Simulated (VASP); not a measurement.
Write the native input for VASP 6.6.1 that does the following.

```
Task                   : electric field gradients
Functional             : r2SCAN
Potentials or basis    : VASP PAW PBE potentials, release 64 (Hg, Pd)
Cutoff                 : 520 eV
k mesh                 : 10 × 10 × 8
Occupations            : fermi-dirac, width 0.05 eV
Spin                   : no spin polarisation
Dipole correction      : no
Further INCAR settings : ALGO = Normal; EDIFF = 1e-08; NBANDS = 18
```

HgPd (Potarite):

```xyz
2
Lattice="3.0260 0.0000 0.0000 0.0000 3.0260 0.0000 0.0000 0.0000 3.7020" Properties=species:S:1:pos:R:3 pbc="T T T"
Hg    0.0000    0.0000    0.0000
Pd    1.5130    1.5130    1.8510
```

These files were run (other wordings do the same):

POSCAR

```
HgPd
1.0
    3.0260000000      0.0000000000      0.0000000000
    0.0000000000      3.0260000000      0.0000000000
    0.0000000000      0.0000000000      3.7020000000
Hg Pd
1 1
Direct
    0.0000000000      0.0000000000      0.0000000000
    0.5000000000      0.5000000000      0.5000000000
```

INCAR.step1

```
SYSTEM = HgPd
ALGO = Normal ; EDIFF = 1E-4
ENCUT = 520 ; GGA = PE
ISMEAR = -1 ; LASPH = .True.
LCHARG = .False. ; LREAL = .False.
LWAVE = .True. ; NBANDS = 18
NELM = 60 ; PREC = Accurate
SIGMA = 0.05
```

INCAR.step2

```
SYSTEM = HgPd
ALGO = Normal ; EDIFF = 1E-8
ENCUT = 520 ; ISIF = 2
ISMEAR = -1 ; ISTART = 1
LASPH = .True. ; LCHARG = .False.
LEFG = .True. ; LMIXTAU = .True.
LREAL = .False. ; LWAVE = .False.
METAGGA = R2SCAN ; NBANDS = 18
NELM = 60 ; PREC = Accurate
SIGMA = 0.05
```

KPOINTS

```
k-points
0
Gamma
  10 10 8
  0 0 0
```

Potentials or basis: VASP PAW PBE potentials, release 64 (Hg, Pd).

Command:

```sh
$ cat potpaw_PBE.64/Hg/POTCAR potpaw_PBE.64/Pd/POTCAR > POTCAR
$ cp INCAR.step1 INCAR
$ mpirun -np 1 vasp_std > vasp.out
$ cp INCAR.step2 INCAR
$ mpirun -np 1 vasp_std > vasp.out
```

Results of the run:

The pressure is 6.0 GPa and the band gap on the k mesh is zero (band 11 reaches 9.40 eV, above the bottom of band 12 at 5.21 eV).

Caveat: without QUAD_EFG the Cq values of the log hold for a quadrupole moment of 1 mb, not for the nuclei; the PAW data sets were made with another functional, which shifts forces and pressure a little; spin-orbit coupling is left out, which moves the levels of the heavy elements.

It took 65 s on 1 thread of Intel(R) Xeon(R) 6975P-C (Granite Rapids) (shared host), peak memory 0.2 GiB.
